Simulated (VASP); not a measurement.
# Te2Au (d3.b) (P-3m1) in VASP: single point with PBEsol+D3(BJ)

Aim: the single point of Te2Au (d3.b) with PBEsol+D3(BJ).

All numbers are computed with VASP 6.6.1; they aren't measurements. Logs are shortened: lines on timing, memory, paths and dates and some standing lists are left out, and cuts for length are marked.

## 1. The cell of the first run

The structure is trigonal, space group P-3m1 (No. 164). The conventional cell has a = 4.110 Å, b = 4.110 Å, c = 5.003 Å, α = 90.00°, β = 90.00°, γ = 120.00°. Within 3.7 Å of Te (site symmetry 3m) lie 3 Au at 2.79 Å and 3 Te at 3.16 Å. Within 3.7 Å of Au (site symmetry -3m) lie 6 Te at 2.79 Å.

## 2. Single point, PBEsol+D3(BJ)

Input file INCAR:

```
SYSTEM = Te2Au
ALGO = Normal
EDIFF = 1E-6
ENCUT = 500
GGA = PS
GGA_COMPAT = .FALSE.
ISIF = 2
ISMEAR = -1
IVDW = 12
LASPH = .TRUE.
LCHARG = .FALSE.
LREAL = .FALSE.
LWAVE = .FALSE.
NBANDS = 18
NELM = 120
PREC = Accurate
SIGMA = 0.15
```

Input file KPOINTS:

```
k-points
0
G
  12 12 8
  0 0 0
```

Input file POSCAR:

```
Te2Au
1.0
    3.5594157016     -2.0550267902      0.0011815580
    3.5594157016      2.0550267902      0.0011815580
   -0.0016643013      0.0000000000      5.0026704258
Te Au
2 1
Direct
    0.6666637273      0.6666637273      0.2916349898
    0.3333362727      0.3333362727      0.7083650102
    0.0000000000      0.0000000000      0.0000000000
```

Potentials or basis: VASP PAW PBE potentials, release 64 (Te, Au).

Launch:

```bash
$ cat potpaw_PBE.64/Te/POTCAR potpaw_PBE.64/Au/POTCAR > POTCAR
$ mpirun -np 1 vasp_std > vasp.out
```

OUTCAR:

```text
SYSTEM = Te2Au
   EDIFF = 1E-6
   ENCUT = 500
   GGA = PS
   ISIF = 2
   ISMEAR = -1
   IVDW = 12
   LASPH = .TRUE.
   LREAL = .FALSE.
   NELM = 120
   PREC = Accurate
 IVDW          = 12

 ion  position               nearest neighbor table
   1  0.667  0.667  0.292-   3 2.79   3 2.79   3 2.79   2 3.16   2 3.16   2 3.16
   2  0.333  0.333  0.708-   3 2.79   3 2.79   3 2.79   1 3.16   1 3.16   1 3.16
   3  0.000  0.000  0.000-   1 2.79   1 2.79   2 2.79   2 2.79   1 2.79   2 2.79

  LATTYP: Found a hexagonal cell.
 ALAT       =     4.1100579852
 C/A-ratio  =     1.2171776458

  Lattice vectors:

 A1 = (  -3.5594157016,  -2.0550267902,  -0.0011815580)
 A2 = (   3.5594157016,  -2.0550267902,   0.0011815580)
 A3 = (  -0.0016643013,   0.0000000000,   5.0026704258)

Analysis of symmetry for initial positions (statically):
=====================================================================
 Subroutine PRICEL returns:
 Original cell was already a primitive cell.

 Routine SETGRP: Setting up the symmetry group for a
 hexagonal supercell.

 Subroutine GETGRP returns: Found 12 space group operations
 (whereof 12 operations were pure point group operations)
 out of a pool of 24 trial point group operations.

The static configuration has the point symmetry D_3d.

Analysis of symmetry for dynamics (positions and initial velocities):
=====================================================================
 Subroutine PRICEL returns:
 Original cell was already a primitive cell.

 Routine SETGRP: Setting up the symmetry group for a
 hexagonal supercell.

 Subroutine GETGRP returns: Found 12 space group operations
 (whereof 12 operations were pure point group operations)
 out of a pool of 24 trial point group operations.

The dynamic configuration has the point symmetry D_3d.

 Subroutine INISYM returns: Found 12 space group operations
 (whereof 12 operations are pure point group operations),
 and found     1 'primitive' translations

----------------------------------------------------------------------------------------

                                     Primitive cell

  volume of cell :      73.1860

  direct lattice vectors                    reciprocal lattice vectors
     3.559415702 -2.055026790  0.001181558     0.140472478 -0.243305831  0.000046733
     3.559415702  2.055026790  0.001181558     0.140472478  0.243305831  0.000046733
    -0.001664301  0.000000000  5.002670426    -0.000066355  0.000000000  0.199893218

  length of vectors
     4.110057985  4.110057985  5.002670703     0.280945273  0.280945273  0.199893229

  position of ions in fractional coordinates (direct lattice)
     0.666663727  0.666663727  0.291634990
     0.333336273  0.333336273  0.708365010
     0.000000000  0.000000000  0.000000000

  ion indices of the primitive-cell ions
   primitive index   ion index
                 1           1
                 2           2
                 3           3

----------------------------------------------------------------------------------------

 KPOINTS: k-points

Automatic generation of k-mesh.
 Grid dimensions read from file:
 generate k-points for:   12   12    8

 Generating k-lattice:

  Cartesian coordinates                     Fractional coordinates (reciprocal lattice)
     0.011706040 -0.020275486  0.000003894     0.083333333 -0.000000000  0.000000000
     0.011706040  0.020275486  0.000003894    -0.000000000  0.083333333  0.000000000
    -0.000008294  0.000000000  0.024986652    -0.000000000 -0.000000000  0.125000000

  Length of vectors
     0.023412106  0.023412106  0.024986654

  Shift w.r.t. Gamma in fractional coordinates (k-lattice)
     0.000000000  0.000000000  0.000000000

 Subroutine IBZKPT returns following result:
 ===========================================

 Found    131 irreducible k-points:

 Following reciprocal coordinates:
            Coordinates               Weight
  0.000000  0.000000  0.000000      1.000000
  0.083333 -0.000000  0.000000      6.000000
  0.166667 -0.000000 -0.000000      6.000000
  0.250000  0.000000 -0.000000      6.000000
  0.333333 -0.000000 -0.000000      6.000000
  0.416667 -0.000000 -0.000000      6.000000
[... 16 lines left out ...]
  0.166667  0.000000  0.125000      6.000000
  0.166667  0.166667  0.125000      6.000000
 [... further k-points ...]
   k-points           NKPTS =    131   k-points in BZ     NKDIM =    131   number of bands    NBANDS=     18
   number of dos      NEDOS =    301   number of ions     NIONS =      3
   total plane-waves  NPLWV =  32400
   dimension x,y,z NGX =    30 NGY =   30 NGZ =   36
   dimension x,y,z NGXF=    60 NGYF=   60 NGZF=   72
   ions per type =               2   1
   NGX,Y,Z   is equivalent  to a cutoff of  12.13, 12.13, 11.96 a.u.
   NGXF,Y,Z  is equivalent  to a cutoff of  24.27, 24.27, 23.93 a.u.
 SYSTEM =  Te2Au
   PREC   = accura    normal or accurate (medium, high low for compatibility)
   ISTART =      0    job   : 0-new  1-cont  2-samecut
   ICHARG =      2    charge: 1-file 2-atom 10-const
   ISPIN  =      1    spin polarized calculation?
   LNONCOLLINEAR =      F non collinear calculations
   LSORBIT =      F    spin-orbit coupling
   LASPH  =      T    aspherical Exc in radial PAW
   ENCUT  =  500.0 eV  36.75 Ry    6.06 a.u.   7.49  7.49  9.12*2*pi/ulx,y,z
   NELM   =    120;   NELMIN=  2; NELMDL= -5     # of ELM steps
   EDIFF  = 0.1E-05   stopping-criterion for ELM
   LREAL  =      F    real-space projection
   EDIFFG = 0.1E-04   stopping-criterion for IOM
   NSW    =      0    number of steps for IOM
   IBRION =     -1    ionic relax: 0-MD 1-quasi-New 2-CG
   NFREE  =      0    steps in history (QN), initial steepest desc. (CG)
   ISIF   =      2    stress and relaxation
   ISYM   =      2    0-nonsym 1-usesym 2-fastsym
   POTIM  = 0.5000    time-step for ionic-motion
   TEBEG  =    0.0;   TEEND  =   0.0 temperature during run
   PSTRESS=    0.0 pullay stress
   NELECT =      23.0000    total number of electrons
   NUPDOWN=      -1.0000    fix difference up-down
   EMIN   =  10.00;   EMAX   =-10.00  energy-range for DOS
   EFERMI =   0.00;   METHOD = LEGACY
   ISMEAR =    -1;   SIGMA  =   0.15  broadening in eV -4-tet -1-fermi 0-gaus
   EFERMI_NEDOS =   21; number of points for ismear=-14 and -15
   IALGO  =     38    algorithm
   IMIX   =      4    mixing-type and parameters
     AMIX     =   0.40;   BMIX     =  1.00
     AMIX_MAG =   1.60;   BMIX_MAG =  1.00
  volume/ion in A,a.u.               =      24.40       164.63
  Fermi-wavevector in a.u.,A,eV,Ry     =   1.113033  2.103327 16.855477  1.238843
  Thomas-Fermi vector in A             =   2.249614
   LORBIT       =      0    0 simple, 1 ext, 2 COOP (PROOUT), +10 PAW based schemes
   GGA     = PS    functional components
   LHFCALC =     F    Hartree Fock is set to
   AEXX    =    0.0000 exact exchange contribution
   IVDW    =    12    specifies the selected vdW correction
   LEPSILON=     F    determine dielectric tensor
   LRPA    =     F    only Hartree local field effects (RPA)
 non-spin polarized calculation
  energy-cutoff  :      500.00
  volume of cell :       73.19
 maximum number of plane-waves:      1884
 NGX is ok and might be reduce to    30
   NGX = 15   NGY = 15   NGZ = 19

 number of electron      22.9999999 magnetization

 Free energy of the ion-electron system (eV)
  ---------------------------------------------------
  ext. energy  EPLUGINS =         0.00000000
  ---------------------------------------------------
  free energy    TOTEN  =       -11.30962132 eV

  energy without entropy =      -11.20338529  energy(sigma->0) =      -11.25650331

 E-fermi :   8.4870     XC(G=0): -10.7549

 val. band max:        8.4838206942   @ k =   0.5000   0.2500  -0.0000
 cond. band min:       8.5229123564   @ k =   0.2500   0.0833   0.1250
 fundamental gap:      0.0390916622
 Fermi energy:         8.4870033400

 k-point     1 :       0.0000    0.0000    0.0000
  band No.  band energies     occupation
      1      -5.5294      2.00000
      2      -1.6377      2.00000
      3       1.6681      2.00000
      4       2.4042      2.00000
      5       2.4043      2.00000
      6       3.6609      2.00000
[... 10 lines left out ...]
     17      14.3234      0.00000
     18      17.2810      0.00000

 k-point     2 :       0.0833   -0.0000    0.0000
  band No.  band energies     occupation
      1      -5.4587      2.00000
      2      -1.6994      2.00000
      3       1.7485      2.00000
      4       2.4358      2.00000
      5       2.4974      2.00000
      6       3.6346      2.00000
[... 10 lines left out ...]
     17      14.4085      0.00000
     18      16.4242      0.00000

 k-point     3 :       0.1667   -0.0000   -0.0000
  band No.  band energies     occupation
      1      -5.2503      2.00000
      2      -1.8694      2.00000
      3       1.9780      2.00000
      4       2.5243      2.00000
      5       2.7452      2.00000
      6       3.5409      2.00000
[... 10 lines left out ...]
     17      14.5823      0.00000
     18      15.5195      0.00000

 k-point     4 :       0.2500    0.0000   -0.0000
  band No.  band energies     occupation
      1      -4.9172      2.00000
      2      -2.1203      2.00000
      3       2.3236      2.00000
      4       2.6486      2.00000
      5       2.9442      2.00000
      6       3.3563      2.00000
[... 375 lines left out ...]
      4       2.4769      2.00000
      5       2.5518      2.00000
      6       3.6302      2.00000
[... 10 lines left out ...]
     17      14.3375      0.00000
     18      15.6628      0.00000

 k-point    23 :       0.1667    0.0000    0.1250
  band No.  band energies     occupation
      1      -5.1755      2.00000
      2      -2.0694      2.00000
      3       1.9500      2.00000
      4       2.4806      2.00000
      5       2.9612      2.00000
      6       3.4403      2.00000
[... 10 lines left out ...]
     17      15.3185      0.00000
     18      15.4520      0.00000

 k-point    24 :       0.1667    0.1667    0.1250
  band No.  band energies     occupation
      1      -5.1687      2.00000
      2      -2.1185      2.00000
      3       2.0826      2.00000
      4       2.5876      2.00000
      5       2.8352      2.00000
      6       3.5810      2.00000
[... 10 lines left out ...]
     17      14.3457      0.00000
     18      14.5568      0.00000

 [... further k-points ...]

------------------------ aborting loop because EDIFF is reached ----------------------------------------

 Edisp (eV)   -1.56551

 E8    (eV) :    -1.0602

  FORCE on cell =-STRESS in cart. coord.  units (eV):
  Direction    XX          YY          ZZ          XY          YZ          ZX
  --------------------------------------------------------------------------------------
  -------------------------------------------------------------------------------------
  Total      -0.03543    -0.03543    -0.02158     0.00000     0.00000    -0.00000
  in kB      -0.77570    -0.77570    -0.47234     0.00000     0.00000    -0.00010
  external pressure =       -0.67 kB  Pullay stress =        0.00 kB

 VOLUME and BASIS-vectors are now :
 -----------------------------------------------------------------------------
  energy-cutoff  :      500.00
  volume of cell :       73.19
      direct lattice vectors                 reciprocal lattice vectors
     3.559415702 -2.055026790  0.001181558     0.140472478 -0.243305831  0.000046733
     3.559415702  2.055026790  0.001181558     0.140472478  0.243305831  0.000046733
    -0.001664301  0.000000000  5.002670426    -0.000066355  0.000000000  0.199893218

 POSITION                                       TOTAL-FORCE (eV/Angst)
 -----------------------------------------------------------------------------------
      4.74538      0.00000      1.46053         0.000001      0.000000     -0.003943
      2.37179      0.00000      3.54450        -0.000001      0.000000      0.003943
      0.00000      0.00000      0.00000        -0.000000     -0.000000      0.000000
 -----------------------------------------------------------------------------------
    total drift:                               -0.000000      0.000000      0.000000

  FREE ENERGIE OF THE ION-ELECTRON SYSTEM (eV)
  ---------------------------------------------------
  free  energy   TOTEN  =       -12.8751301668 eV

  energy  without entropy=      -12.7688941381  energy(sigma->0) =      -12.82201215
```

Run time: 3.1 min. Hardware: 1 thread of Intel Xeon 8259CL, shared host; peak memory 0.31 GiB.

What came out:

```yaml
Free_energy: -12.8751 eV
Pressure: -0.1 GPa
Largest_force: 0.004 eV/Å
Dispersion_energy_per_atom: -0.522 eV
```

Forces on the atoms (eV/Å):
```
Te   0.000  0.000 -0.004
Te   0.000  0.000  0.004
Au   0.000  0.000  0.000
```

Caveat: the PAW data sets were made with another functional, which shifts forces and pressure a little; spin-orbit coupling is left out, which moves the levels of the heavy elements; pairwise dispersion overbinds metals, which lowers pressure and volume.
